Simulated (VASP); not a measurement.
# CrBr2 (C2/m) in VASP: single point with PBEsol+U

Aim: the single point of CrBr2 with PBEsol+U.

All numbers are computed with VASP 6.6.1; they aren't measurements. Logs are shortened: lines on timing, memory, paths and dates and some standing lists are left out, and cuts for length are marked.

## (1) The cell of the first run

It takes space group C2/m (No. 12, monoclinic). The conventional cell has a = 7.489 Å, b = 3.662 Å, c = 6.507 Å, α = 90.00°, β = 96.41°, γ = 90.00°. Within 3.4 Å of Cr (site symmetry 2/m) lie 6 Br at 2.55 to 3.20 Å. Within 3.7 Å of Br (site symmetry m) lie 3 Cr at 2.55 to 3.20 Å and 3 Br at 3.54 to 3.66 Å.

## (2) Single point, PBEsol+U, collinear spin

INCAR reads:

```
PREC = Accurate ; ENCUT = 520
EDIFF = 1E-6 ; ISMEAR = -1
SIGMA = 0.05 ; LREAL = F
LASPH = T ; NELM = 150
ALGO = Normal ; ISIF = 2
LWAVE = F ; LCHARG = F
ISPIN = 2 ; MAGMOM = 4 4 -0.08 -0.08 -0.08 -0.08
LORBIT = 11 ; LMAXMIX = 4
LDAU = T ; LDAUTYPE = 2
LDAUL = 2 -1 ; LDAUU = 6.12 0
LDAUJ = 0 0 ; LDAUPRINT = 1
GGA = PS ; NBANDS = 39
KPAR = 4
```

KPOINTS reads:

```
Automatic mesh
0
Gamma
  7 5 4
```

POSCAR reads:

```
CrBr2
1.0
    3.7446690000     -1.8310550000      0.0000000000
    0.7268470000      0.0000000000     -6.4659460000
    3.7446690000      5.4931650000      0.0000000000
Cr Br
2 4
Direct
    0.0000000000      0.0000000000      0.0000000000
    0.5000000000      0.0000000000      0.5000000000
    0.9686610000      0.7667720000      0.3228870000
    0.4686610000      0.7667720000      0.8228870000
    0.5313390000      0.2332280000      0.1771130000
    0.0313390000      0.2332280000      0.6771130000
```

Potentials or basis: VASP PAW PBE potentials, release 64 (Cr_pv, Br).

Command:

```
cat potpaw_PBE.64/Cr_pv/POTCAR potpaw_PBE.64/Br/POTCAR > POTCAR
mpirun -np 4 vasp_std > vasp.out
```

OUTCAR:

```text
PREC = Accurate
   ENCUT = 520
   EDIFF = 1E-6
   ISMEAR = -1
   LREAL = F
   LASPH = T
   NELM = 150
   ISIF = 2
   ISPIN = 2
   LORBIT = 11
   GGA = PS

 ion  position               nearest neighbor table
   1  0.000  0.000  0.000-   4 2.55   5 2.55   3 2.55   6 2.55
   2  0.500  0.000  0.500-   3 2.55   6 2.55   5 2.55   4 2.55
   3  0.969  0.767  0.323-   2 2.55   1 2.55
   4  0.469  0.767  0.823-   1 2.55   2 2.55
   5  0.531  0.233  0.177-   1 2.55   2 2.55
   6  0.031  0.233  0.677-   2 2.55   1 2.55

  LATTYP: Found a triclinic cell.
 ALAT       =     7.3242200000
 B/A-ratio  =     1.3376151231
 C/A-ratio  =     1.2294865810
 COS(alpha) =     0.0070071521
 COS(beta)  =     0.6100107245
 COS(gamma) =     0.7475992030

  Lattice vectors:

 A1 = (   0.0000000000,  -7.3242200000,   0.0000000000)
 A2 = (  -0.7268470000,  -7.3242200000,   6.4659460000)
 A3 = (  -3.0178220000,  -5.4931650000,  -6.4659460000)

Analysis of symmetry for initial positions (statically):
=====================================================================
 Subroutine PRICEL returns following result:

  LATTYP: Found a base centered monoclinic cell.
 ALAT       =     7.4893380000
 B/A-ratio  =     0.4889764623
 C/A-ratio  =     0.8687911734
 COS(beta)  =    -0.1117079729
[... 12 lines left out ...]
 Subroutine GETGRP returns: Found  2 space group operations
 (whereof  2 operations were pure point group operations)
 out of a pool of  2 trial point group operations.

The static configuration has the point symmetry S_2 .

Analysis of symmetry for dynamics (positions and initial velocities):
=====================================================================
 Subroutine PRICEL returns following result:

  LATTYP: Found a base centered monoclinic cell.
 ALAT       =     7.4893380000
 B/A-ratio  =     0.4889764623
 C/A-ratio  =     0.8687911734
 COS(beta)  =    -0.1117079729
[... 12 lines left out ...]
 Subroutine GETGRP returns: Found  2 space group operations
 (whereof  2 operations were pure point group operations)
 out of a pool of  2 trial point group operations.

The dynamic configuration has the point symmetry S_2 .

Analysis of structural, dynamic, and magnetic symmetry:
=====================================================================
 Subroutine PRICEL returns following result:

  LATTYP: Found a base centered monoclinic cell.
 ALAT       =     7.4893380000
 B/A-ratio  =     0.4889764623
 C/A-ratio  =     0.8687911734
 COS(beta)  =    -0.1117079729
[... 12 lines left out ...]
 Subroutine GETGRP returns: Found  2 space group operations
 (whereof  2 operations were pure point group operations)
 out of a pool of  2 trial point group operations.

The overall configuration has the point symmetry S_2 .

 Subroutine INISYM returns: Found  2 space group operations
 (whereof  2 operations are pure point group operations),
 and found     2 'primitive' translations

----------------------------------------------------------------------------------------

                                     Primitive cell

  volume of cell :      88.6700

[... 153 lines left out ...]
  o =  0.0091  v =  0.0000  0.0000  0.0000  0.0000  0.0000  0.0001 -0.0000  0.7554 -0.4985 -0.4254      0.0000  0.0000  0.0000  0.0000  0.0000  0.0000  0.0000  0.0000  0.0000  0.0000
  o =  0.0100  v =  0.0000  0.0000  0.0000  0.0000  0.0000 -0.8497  0.5273  0.0001 -0.0000 -0.0000      0.0000  0.0000  0.0000  0.0000  0.0000  0.0000  0.0000  0.0000  0.0000  0.0000
  o =  0.0146  v =  0.0000  0.0000  0.0000  0.0000  0.0000  0.0000 -0.0000  0.6532  0.5207  0.5497      0.0000  0.0000  0.0000  0.0000  0.0000  0.0000  0.0000  0.0000  0.0000  0.0000
  o =  0.0256  v =  0.0000  0.0000  0.0000  0.0000  0.0000 -0.0000  0.0000 -0.0525 -0.6931  0.7189      0.0000  0.0000  0.0000  0.0000  0.0000  0.0000  0.0000  0.0000  0.0000  0.0000
  o =  0.1003  v =  0.0000  0.0000  0.0000  0.0000  0.0000 -0.5273 -0.8497  0.0000 -0.0000 -0.0000      0.0000  0.0000  0.0000  0.0000  0.0000  0.0000  0.0000  0.0000  0.0000  0.0000
  o =  0.2075  v = -0.5227 -0.8525 -0.0000  0.0000  0.0000  0.0000  0.0000  0.0000  0.0000  0.0000      0.0000  0.0000  0.0000  0.0000  0.0000  0.0000  0.0000  0.0000  0.0000  0.0000
  o =  0.9321  v =  0.8525 -0.5227 -0.0001  0.0000  0.0001  0.0000  0.0000  0.0000  0.0000  0.0000      0.0000  0.0000  0.0000  0.0000  0.0000  0.0000  0.0000  0.0000  0.0000  0.0000
  o =  0.9330  v = -0.0001  0.0001 -0.6271  0.5855  0.5137  0.0000  0.0000  0.0000  0.0000  0.0000      0.0000  0.0000  0.0000  0.0000  0.0000  0.0000  0.0000  0.0000  0.0000  0.0000
  o =  0.9350  v =  0.0000 -0.0000  0.7467  0.2642  0.6104  0.0000  0.0000  0.0000  0.0000  0.0000      0.0000  0.0000  0.0000  0.0000  0.0000  0.0000  0.0000  0.0000  0.0000  0.0000
  o =  0.9378  v = -0.0000  0.0000 -0.2217 -0.7664  0.6029  0.0000  0.0000  0.0000  0.0000  0.0000      0.0000  0.0000  0.0000  0.0000  0.0000  0.0000  0.0000  0.0000  0.0000  0.0000

atom =   2  type =  1  l = 2

 onsite density matrix

spin component  1

  0.7341 -0.3229 -0.0000  0.0000  0.0000
 -0.3229  0.4055 -0.0000  0.0000  0.0000
 -0.0000 -0.0000  0.9343  0.0012  0.0003
  0.0000  0.0000  0.0012  0.9360 -0.0019
  0.0000  0.0000  0.0003 -0.0019  0.9355

spin component  2

  0.0351  0.0404 -0.0000  0.0000  0.0000
  0.0404  0.0752 -0.0000  0.0000  0.0000
 -0.0000 -0.0000  0.0115  0.0025  0.0014
  0.0000  0.0000  0.0025  0.0185 -0.0066
  0.0000  0.0000  0.0014 -0.0066  0.0193

 occupancies and eigenvectors

  o =  0.0091  v =  0.0000  0.0000  0.0000  0.0000  0.0000  0.0001 -0.0000  0.7554 -0.4985 -0.4254      0.0000  0.0000  0.0000  0.0000  0.0000  0.0000  0.0000  0.0000  0.0000  0.0000
  o =  0.0100  v =  0.0000  0.0000  0.0000  0.0000  0.0000 -0.8497  0.5273  0.0001 -0.0000 -0.0000      0.0000  0.0000  0.0000  0.0000  0.0000  0.0000  0.0000  0.0000  0.0000  0.0000
  o =  0.0146  v =  0.0000  0.0000  0.0000  0.0000  0.0000  0.0000 -0.0000  0.6532  0.5207  0.5497      0.0000  0.0000  0.0000  0.0000  0.0000  0.0000  0.0000  0.0000  0.0000  0.0000
  o =  0.0256  v =  0.0000  0.0000  0.0000  0.0000  0.0000 -0.0000  0.0000 -0.0525 -0.6931  0.7189      0.0000  0.0000  0.0000  0.0000  0.0000  0.0000  0.0000  0.0000  0.0000  0.0000
  o =  0.1003  v =  0.0000  0.0000  0.0000  0.0000  0.0000 -0.5273 -0.8497  0.0000 -0.0000 -0.0000      0.0000  0.0000  0.0000  0.0000  0.0000  0.0000  0.0000  0.0000  0.0000  0.0000
  o =  0.2075  v = -0.5227 -0.8525 -0.0000  0.0000  0.0000  0.0000  0.0000  0.0000  0.0000  0.0000      0.0000  0.0000  0.0000  0.0000  0.0000  0.0000  0.0000  0.0000  0.0000  0.0000
  o =  0.9321  v =  0.8525 -0.5227 -0.0001  0.0000  0.0001  0.0000  0.0000  0.0000  0.0000  0.0000      0.0000  0.0000  0.0000  0.0000  0.0000  0.0000  0.0000  0.0000  0.0000  0.0000
  o =  0.9330  v = -0.0001  0.0001 -0.6271  0.5855  0.5137  0.0000  0.0000  0.0000  0.0000  0.0000      0.0000  0.0000  0.0000  0.0000  0.0000  0.0000  0.0000  0.0000  0.0000  0.0000
  o =  0.9350  v =  0.0000 -0.0000  0.7467  0.2642  0.6104  0.0000  0.0000  0.0000  0.0000  0.0000      0.0000  0.0000  0.0000  0.0000  0.0000  0.0000  0.0000  0.0000  0.0000  0.0000
  o =  0.9378  v = -0.0000  0.0000 -0.2217 -0.7664  0.6029  0.0000  0.0000  0.0000  0.0000  0.0000      0.0000  0.0000  0.0000  0.0000  0.0000  0.0000  0.0000  0.0000  0.0000  0.0000

 number of electron      51.9999999 magnetization       8.0000240

 Free energy of the ion-electron system (eV)
  ---------------------------------------------------
  ext. energy  EPLUGINS =         0.00000000
  ---------------------------------------------------
  free energy    TOTEN  =       -26.84764808 eV

  energy without entropy =      -26.84764808  energy(sigma->0) =      -26.84764808

 E-fermi :   1.5940     XC(G=0):  -8.4218

 val. band max:        0.5491093377   @ k =   0.0000   0.4000   0.0000
 cond. band min:       3.4788219245   @ k =  -0.0000   0.4000   0.5000
 fundamental gap:      2.9297125868
 Fermi energy:         1.5939971809

 spin component 1

 k-point     1 :       0.0000    0.0000    0.0000
  band No.  band energies     occupation
      1     -42.3650      1.00000
      2     -42.3560      1.00000
      3     -42.3544      1.00000
      4     -42.3536      1.00000
      5     -41.8334      1.00000
      6     -41.8333      1.00000
[... 1961 lines left out ...]
     37       8.9218      0.00000
     38       9.3002      0.00000

 [... further k-points ...]

 [bands above 38 left out]

------------------------ aborting loop because EDIFF is reached ----------------------------------------

  FORCE on cell =-STRESS in cart. coord.  units (eV):
  Direction    XX          YY          ZZ          XY          YZ          ZX
  --------------------------------------------------------------------------------------
  -------------------------------------------------------------------------------------
  Total       -0.8122193      1.6630932      1.0421203     -0.0009208     -0.0000115      1.4471103
  in kB       -7.3379877     15.0252008      9.4150266     -0.0083188     -0.0001035     13.0739052
  external PRESSURE =       5.7007466 kB  Pullay stress =       0.0000000 kB

 VOLUME and BASIS-vectors are now :
 -----------------------------------------------------------------------------
  energy-cutoff  :      520.00
  volume of cell :      177.34
      direct lattice vectors                 reciprocal lattice vectors
     3.744669000 -1.831055000  0.000000000     0.200284725 -0.136533310  0.022514316
     0.726847000  0.000000000 -6.465946000     0.000000000  0.000000000 -0.154656411
     3.744669000  5.493165000  0.000000000     0.066761575  0.136533310  0.007504772

 POSITION                                       TOTAL-FORCE (eV/Angst)
 -----------------------------------------------------------------------------------
      0.00000      0.00000      0.00000        -0.000000      0.000000      0.000000
      3.74467      1.83106      0.00000        -0.000000     -0.000000      0.000000
      5.39375      0.00000     -4.95791         0.236213     -0.000032      0.169568
      5.39375      3.66211     -4.95791         0.236213     -0.000032      0.169568
      2.82244     -0.00000     -1.50804        -0.236213      0.000032     -0.169568
      2.82244      3.66211     -1.50804        -0.236213      0.000032     -0.169568
 -----------------------------------------------------------------------------------
    total drift:                               -0.000000     -0.000000      0.000000

  FREE ENERGIE OF THE ION-ELECTRON SYSTEM (eV)
  ---------------------------------------------------
  free  energy   TOTEN  =       -26.8476480822 eV

  energy  without entropy=      -26.8476480821  energy(sigma->0) =      -26.84764808

 total charge

# of ion       s       p       d       tot
------------------------------------------
    1        0.221   6.160   4.085  10.467
    2        0.221   6.160   4.085  10.467
    3        1.602   3.262   0.016   4.880
    4        1.602   3.262   0.016   4.880
    5        1.602   3.262   0.016   4.880
    6        1.602   3.262   0.016   4.880
--------------------------------------------------
tot          6.849  25.368   8.235  40.452

 magnetization (x)

# of ion       s       p       d       tot
------------------------------------------
    1        0.057   0.027   3.773   3.857
    2        0.057   0.027   3.773   3.857
    3       -0.001  -0.048   0.005  -0.043
    4       -0.001  -0.048   0.005  -0.043
    5       -0.001  -0.048   0.005  -0.043
    6       -0.001  -0.048   0.005  -0.043
--------------------------------------------------
tot          0.111  -0.137   7.568   7.541
```

Run time: 9 min. Hardware: 4 MPI ranks of Intel Xeon Platinum 8175M at 2.50GHz (Skylake/Cascade Lake), shared host; peak memory 0.81 GiB.

Results:

```
Free energy                                           : -26.8476 eV
Pressure                                              : 0.6 GPa
Largest force                                         : 0.291 eV/Å
Band gap on the k mesh                                : 2.93 eV
Net moment                                            : 8.00 μB per cell
Site moments                                          : Cr +3.86; Br -0.04 μB
Valence electrons inside the program's atomic spheres : Cr 10.47; Br 4.88
```

Forces in eV/Å, atoms in the order of the input:
```
Cr   0.000  0.000  0.000
Cr   0.000  0.000  0.000
Br   0.236  0.000  0.170
Br   0.236  0.000  0.170
Br  -0.236  0.000 -0.170
Br  -0.236  0.000 -0.170
```

Stress tensor (GPa, compression positive):
```
-0.73  0.00  1.31
 0.00  1.50  0.00
 1.31  0.00  0.94
```

Levels at points of the mesh, in eV from the valence-band top:
Spin up:
```
           k point  band 28  band 29  band 30  band 31  band 32  band 33
(0.00, 0.00, 0.00)    -0.71    -0.06    -0.04     3.37     3.44     3.82
(0.00, 0.00, 0.50)    -0.73    -0.23    -0.23     3.17     3.17     5.58
```
Spin down:
| k point | band 18 | band 19 | band 20 | band 21 | band 22 | band 23 | band 24 | band 25 | band 26 | band 27 |
| --- | --- | --- | --- | --- | --- | --- | --- | --- | --- | --- |
| (0.00, 0.00, 0.00) | -1.42 | -1.41 | -0.80 | -0.79 | -0.71 | 3.94 | 4.76 | 5.03 | 5.70 | 5.70 |
| (0.00, 0.00, 0.50) | -1.56 | -1.12 | -1.12 | -0.89 | -0.89 | 4.94 | 4.94 | 5.54 | 5.54 | 5.78 |

Eigenvalues of the final occupation matrices:
```
    site  spin  trace               eigenvalues
site 1 d     1   3.95  0.21 0.93 0.93 0.94 0.94
site 1 d     2   0.16  0.01 0.01 0.01 0.03 0.10
site 2 d     1   3.95  0.21 0.93 0.93 0.94 0.94
site 2 d     2   0.16  0.01 0.01 0.01 0.03 0.10
```

Caveat: the PAW data sets were made with another functional, which shifts forces and pressure a little; this functional lacks dispersion, which binds layers or chains, so the pressure and a relaxed spacing across them are unreliable. A k mesh can miss the band edges.
